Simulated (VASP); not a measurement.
# LaReN3 (Pm-3m) in VASP: a series of runs

The runs below take LaReN3 through single point, relaxation of cell and atoms, with PBEsol.

Program: VASP 6.6.1. These are calculated values, not measurements. Logs are shortened: lines on timing, memory, paths and dates and some standing lists are left out, and cuts for length are marked.

**1. The cell of the first run**

The structure is cubic, space group Pm-3m (No. 221). The conventional cell has a = 3.922 Å, b = 3.922 Å, c = 3.922 Å, α = 90.00°, β = 90.00°, γ = 90.00°. Within 3.7 Å of La (site symmetry m-3m) lie 12 N at 2.77 Å and 8 Re at 3.40 Å. Re (site symmetry m-3m) has 6 N at 1.96 Å within 2.6 Å. N (site symmetry 4/mmm) has 2 Re at 1.96 Å within 2.6 Å.

**2. Single point, PBEsol**

INCAR

```
SYSTEM = LaReN3
ALGO = Normal ; EDIFF = 1E-6
ENCUT = 520 ; GGA = PS
ISIF = 2 ; ISMEAR = -1
LASPH = .TRUE. ; LCHARG = .FALSE.
LREAL = .FALSE. ; LWAVE = .FALSE.
NBANDS = 24 ; NELM = 80
PREC = Accurate ; SIGMA = 0.02
```

KPOINTS

```
k-points
0
G
  7 7 7
  0 0 0
```

POSCAR

```
LaReN3
1.0
    3.9215272710      0.0000000000      0.0000000000
    0.0000000000      3.9215272710      0.0000000000
    0.0000000000      0.0000000000      3.9215272710
La Re N
1 1 3
Direct
    0.0000000000      0.0000000000      0.0000000000
    0.5000000000      0.5000000000      0.5000000000
    0.0000000000      0.5000000000      0.5000000000
    0.5000000000      0.0000000000      0.5000000000
    0.5000000000      0.5000000000      0.0000000000
```

Potentials or basis: VASP PAW PBE potentials, release 64 (La, Re, N).

Run with:

```sh
cat potpaw_PBE.64/La/POTCAR potpaw_PBE.64/Re/POTCAR potpaw_PBE.64/N/POTCAR > POTCAR
mpirun -np 1 vasp_std > vasp.out
```

OUTCAR:

```text
SYSTEM = LaReN3
   EDIFF = 1E-6
   ENCUT = 520
   GGA = PS
   ISIF = 2
   ISMEAR = -1
   LASPH = .TRUE.
   LREAL = .FALSE.
   NELM = 80
   PREC = Accurate

 ion  position               nearest neighbor table
   1  0.000  0.000  0.000-   2 3.40   2 3.40   2 3.40   2 3.40   2 3.40   2 3.40   2 3.40   2 3.40

   2  0.500  0.500  0.500-   3 1.96   4 1.96   5 1.96   5 1.96   4 1.96   3 1.96   1 3.40   1 3.40
                             1 3.40   1 3.40   1 3.40   1 3.40   1 3.40   1 3.40
   3  0.000  0.500  0.500-   2 1.96   2 1.96
   4  0.500  0.000  0.500-   2 1.96   2 1.96
   5  0.500  0.500  0.000-   2 1.96   2 1.96

  LATTYP: Found a simple cubic cell.
 ALAT       =     3.9215272710

  Lattice vectors:

 A1 = (   3.9215272710,   0.0000000000,   0.0000000000)
 A2 = (   0.0000000000,   3.9215272710,   0.0000000000)
 A3 = (   0.0000000000,   0.0000000000,   3.9215272710)

Analysis of symmetry for initial positions (statically):
=====================================================================
 Subroutine PRICEL returns:
 Original cell was already a primitive cell.

 Routine SETGRP: Setting up the symmetry group for a
 simple cubic supercell.

 Subroutine GETGRP returns: Found 48 space group operations
 (whereof 48 operations were pure point group operations)
 out of a pool of 48 trial point group operations.

The static configuration has the point symmetry O_h .

Analysis of symmetry for dynamics (positions and initial velocities):
=====================================================================
 Subroutine PRICEL returns:
 Original cell was already a primitive cell.

 Routine SETGRP: Setting up the symmetry group for a
 simple cubic supercell.

 Subroutine GETGRP returns: Found 48 space group operations
 (whereof 48 operations were pure point group operations)
 out of a pool of 48 trial point group operations.

The dynamic configuration has the point symmetry O_h .

 Subroutine INISYM returns: Found 48 space group operations
 (whereof 48 operations are pure point group operations),
 and found     1 'primitive' translations

----------------------------------------------------------------------------------------

                                     Primitive cell

  volume of cell :      60.3067

[... 87 lines left out ...]
   ENCUT  =  520.0 eV  38.22 Ry    6.18 a.u.   7.29  7.29  7.29*2*pi/ulx,y,z
   NELM   =     80;   NELMIN=  2; NELMDL= -5     # of ELM steps
   EDIFF  = 0.1E-05   stopping-criterion for ELM
   LREAL  =      F    real-space projection
   EDIFFG = 0.1E-04   stopping-criterion for IOM
   NSW    =      0    number of steps for IOM
   IBRION =     -1    ionic relax: 0-MD 1-quasi-New 2-CG
   NFREE  =      0    steps in history (QN), initial steepest desc. (CG)
   ISIF   =      2    stress and relaxation
   ISYM   =      2    0-nonsym 1-usesym 2-fastsym
   POTIM  = 0.5000    time-step for ionic-motion
   TEBEG  =    0.0;   TEEND  =   0.0 temperature during run
   PSTRESS=    0.0 pullay stress
   NELECT =      33.0000    total number of electrons
   NUPDOWN=      -1.0000    fix difference up-down
   EMIN   =  10.00;   EMAX   =-10.00  energy-range for DOS
   EFERMI =   0.00;   METHOD = LEGACY
   ISMEAR =    -1;   SIGMA  =   0.02  broadening in eV -4-tet -1-fermi 0-gaus
   EFERMI_NEDOS =   21; number of points for ismear=-14 and -15
   IALGO  =     38    algorithm
   IMIX   =      4    mixing-type and parameters
     AMIX     =   0.40;   BMIX     =  1.00
     AMIX_MAG =   1.60;   BMIX_MAG =  1.00
  volume/ion in A,a.u.               =      12.06        81.39
  Fermi-wavevector in a.u.,A,eV,Ry     =   1.339032  2.530403 24.395331  1.793006
  Thomas-Fermi vector in A             =   2.467456
   LORBIT       =      0    0 simple, 1 ext, 2 COOP (PROOUT), +10 PAW based schemes
   GGA     = PS    functional components
   LHFCALC =     F    Hartree Fock is set to
   AEXX    =    0.0000 exact exchange contribution
   IVDW    =     0    specifies the selected vdW correction
   LEPSILON=     F    determine dielectric tensor
   LRPA    =     F    only Hartree local field effects (RPA)
 non-spin polarized calculation
  energy-cutoff  :      520.00
  volume of cell :       60.31
 maximum number of plane-waves:      1647
 NGX is ok and might be reduce to    30
   NGX = 15   NGY = 15   NGZ = 15

 number of electron      32.9999996 magnetization

 Free energy of the ion-electron system (eV)
  ---------------------------------------------------
  ext. energy  EPLUGINS =         0.00000000
  ---------------------------------------------------
  free energy    TOTEN  =       -48.80743941 eV

  energy without entropy =      -48.80445697  energy(sigma->0) =      -48.80594819

 E-fermi :   8.9563     XC(G=0): -12.3715

 val. band max:        8.9023999619   @ k =   0.2857   0.1429   0.1429
 cond. band min:       8.9665381039   @ k =   0.4286   0.1429   0.1429
 fundamental gap:      0.0641381420
 Fermi energy:         8.9562981337

 k-point     1 :       0.0000    0.0000    0.0000
  band No.  band energies     occupation
      1     -22.8719      2.00000
      2      -7.0942      2.00000
      3      -6.5466      2.00000
      4      -6.5466      2.00000
      5      -6.5466      2.00000
      6      -5.5762      2.00000
[... 529 lines left out ...]
     23      12.6035      0.00000
     24      12.6151      0.00000

------------------------ aborting loop because EDIFF is reached ----------------------------------------

  FORCE on cell =-STRESS in cart. coord.  units (eV):
  Direction    XX          YY          ZZ          XY          YZ          ZX
  --------------------------------------------------------------------------------------
  -------------------------------------------------------------------------------------
  Total        0.9739689      0.9739689      0.9739689     -0.0000000     -0.0000000      0.0000000
  in kB       25.8755707     25.8755707     25.8755707     -0.0000000     -0.0000000      0.0000000
  external PRESSURE =      25.8755707 kB  Pullay stress =       0.0000000 kB

 VOLUME and BASIS-vectors are now :
 -----------------------------------------------------------------------------
  energy-cutoff  :      520.00
  volume of cell :       60.31
      direct lattice vectors                 reciprocal lattice vectors
     3.921527271  0.000000000  0.000000000     0.255002689  0.000000000  0.000000000
     0.000000000  3.921527271  0.000000000     0.000000000  0.255002689  0.000000000
     0.000000000  0.000000000  3.921527271     0.000000000  0.000000000  0.255002689

 POSITION                                       TOTAL-FORCE (eV/Angst)
 -----------------------------------------------------------------------------------
      0.00000      0.00000      0.00000         0.000000      0.000000      0.000000
      1.96076      1.96076      1.96076         0.000000      0.000000      0.000000
      0.00000      1.96076      1.96076         0.000000      0.000000      0.000000
      1.96076      0.00000      1.96076         0.000000      0.000000      0.000000
      1.96076      1.96076      0.00000         0.000000      0.000000      0.000000
 -----------------------------------------------------------------------------------
    total drift:                                0.000000      0.000000     -0.000000

  FREE ENERGIE OF THE ION-ELECTRON SYSTEM (eV)
  ---------------------------------------------------
  free  energy   TOTEN  =       -48.8074394065 eV

  energy  without entropy=      -48.8044569735  energy(sigma->0) =      -48.80594819
```

OSZICAR:

```text
N       E                     dE             d eps       ncg     rms          rms(c)
DAV:   1     0.254719451035E+03    0.25472E+03   -0.13597E+04  1408   0.208E+03
DAV:   2    -0.722662906514E+01   -0.26195E+03   -0.22917E+03  1648   0.399E+02
DAV:   3    -0.534415227637E+02   -0.46215E+02   -0.43401E+02  1744   0.153E+02
DAV:   4    -0.575172799482E+02   -0.40758E+01   -0.39492E+01  1792   0.382E+01
DAV:   5    -0.577808672223E+02   -0.26359E+00   -0.25095E+00  1448   0.930E+00    0.659E+01
DAV:   6    -0.495349093005E+02    0.82460E+01   -0.66182E+01  1752   0.911E+01    0.931E+00
DAV:   7    -0.490417340819E+02    0.49318E+00   -0.95138E+00  1840   0.476E+01    0.173E+01
DAV:   8    -0.488349363723E+02    0.20680E+00   -0.12048E+00  1856   0.198E+01    0.374E+00
DAV:   9    -0.488090467286E+02    0.25890E-01   -0.98501E-02  1824   0.529E+00    0.674E-01
DAV:  10    -0.488072842055E+02    0.17625E-02   -0.17474E-02  1784   0.160E+00    0.362E-01
DAV:  11    -0.488073743998E+02   -0.90194E-04   -0.17185E-03  1648   0.501E-01    0.106E-01
DAV:  12    -0.488074357135E+02   -0.61314E-04   -0.44076E-04  1496   0.153E-01    0.199E-02
DAV:  13    -0.488074362783E+02   -0.56482E-06   -0.75825E-05  1744   0.975E-02    0.137E-02
DAV:  14    -0.488074389725E+02   -0.26941E-05   -0.25696E-05  1504   0.447E-02    0.513E-03
DAV:  15    -0.488074394065E+02   -0.43400E-06   -0.55824E-06  1368   0.222E-02
   1 F= -.48807439E+02 E0= -.48805948E+02  d E =-.298243E-02
```

stdout:

```text
POSCAR found type information on POSCAR LaReN
 POSCAR found :  3 types and       5 ions
 scaLAPACK will be used
 -----------------------------------------------------------------------------
|                                                                             |
|                                                                             |
|     You enforced a specific xc type in the INCAR file but a different       |
|     I HOPE YOU KNOW WHAT YOU ARE DOING!                                     |
|                                                                             |
 -----------------------------------------------------------------------------

 LDA part: xc-table for (Slater+PW92), standard interpolation
 POSCAR, INCAR and KPOINTS ok, starting setup
 FFT: planning ... GRIDC
 FFT: planning ... GRID_SOFT
 FFT: planning ... GRID
 WAVECAR not read
 entering main loop
```

It took 21 s on 1 thread of AMD EPYC 9R45 (Zen 5), shared host; peak memory 0.17 GiB.

What came out:

```yaml
Free_energy: -48.8074 eV
Pressure: 2.6 GPa
Band_gap_on_the_k_mesh: zero (an odd number of electrons rules out a gap without spin polarisation)
```

Caveat: the PAW data sets were made with another functional, which shifts forces and pressure a little; spin-orbit coupling is left out, which moves the levels of the heavy elements; an odd number of electrons without spin polarisation forces a metal; a magnetic or distorted state may lie lower.

**3. Relaxation of cell and atoms, PBEsol**

This run uses another cell than the first one, of 12.37 Å³/atom.

INCAR

```
SYSTEM = LaReN3
PREC = Accurate
ENCUT = 600
EDIFF = 1E-7
ISMEAR = -1
SIGMA = 0.02
LREAL = .False.
LASPH = .True.
NELM = 60
ALGO = Normal
ISIF = 3
LWAVE = .False.
LCHARG = .False.
GGA = PS
IBRION = 2
NSW = 80
EDIFFG = -0.01
```

KPOINTS

```
Automatic mesh
0
Gamma
  7 7 7
  0 0 0
```

POSCAR: that of step 2 with these lines changed.

```diff
@@ -2,5 +2,5 @@
 1.0
-    3.9215272710      0.0000000000      0.0000000000
-    0.0000000000      3.9215272710      0.0000000000
-    0.0000000000      0.0000000000      3.9215272710
+    3.9548927900      0.0000000000      0.0000000000
+    0.0000000000      3.9548927900      0.0000000000
+    0.0000000000      0.0000000000      3.9548927900
 La Re N
```

Potentials or basis: VASP PAW PBE potentials, release 64 (La, Re, N).

Run with:

```sh
cat potpaw_PBE.64/La/POTCAR potpaw_PBE.64/Re/POTCAR potpaw_PBE.64/N/POTCAR > POTCAR
mpirun -np 1 vasp_std > vasp.out
```

Wall time 58 s (1 thread of AMD EPYC 9R45 (Zen 5), shared host); peak memory 0.19 GiB.

It converged, with:

- Free energy: -48.8194 eV
- Relaxed volume: 12.17 Å³/atom
- Relaxed cell: a = 3.933 Å, b = 3.933 Å, c = 3.933 Å, α = 90.00°, β = 90.00°, γ = 90.00°
- Space group after relaxing (to 0.1 Å): Pm-3m (No. 221)
- Energy gained by relaxing: 2.8 meV/atom
- Ionic steps: 3
- Pressure after relaxing: 0.0 GPa
- Band gap on the k mesh: zero (an odd number of electrons rules out a gap without spin polarisation)

The path:
```tsv
step	energy change (eV)	largest force (eV/Å)	pressure (GPa)	volume (Å³)
1	0.0000	0.0000	-4.41	61.86
2	0.0453	0.0000	9.91	58.86
3	-0.0142	0.0000	-0.04	60.85
```

Final structure:
```yaml
crystal:
  lattice:
    - [3.93334, 0.00000, 0.00000]
    - [0.00000, 3.93334, 0.00000]
    - [0.00000, 0.00000, 3.93334]
  atoms:
    - { symbol: La, position: [0.00000, 0.00000, 0.00000] }
    - { symbol: Re, position: [0.50000, 0.50000, 0.50000] }
    - { symbol: N, position: [0.00000, 0.50000, 0.50000] }
    - { symbol: N, position: [0.50000, 0.00000, 0.50000] }
    - { symbol: N, position: [0.50000, 0.50000, 0.00000] }
```

Levels at points of the mesh, in eV from the Fermi level:
```tsv
k point	band 12	band 13	band 14	band 15	band 16	band 17	band 18	band 19	band 20
(0.00, 0.00, 0.00)	-2.29	-2.29	-2.00	-2.00	-2.00	-0.33	-0.33	-0.33	1.46
```

Caveat: the PAW data sets were made with another functional, which shifts forces and pressure a little; spin-orbit coupling is left out, which moves the levels of the heavy elements; an odd number of electrons without spin polarisation forces a metal; a magnetic or distorted state may lie lower.

The gap in the log of VASP goes by the Fermi energy; the results here count the filled bands.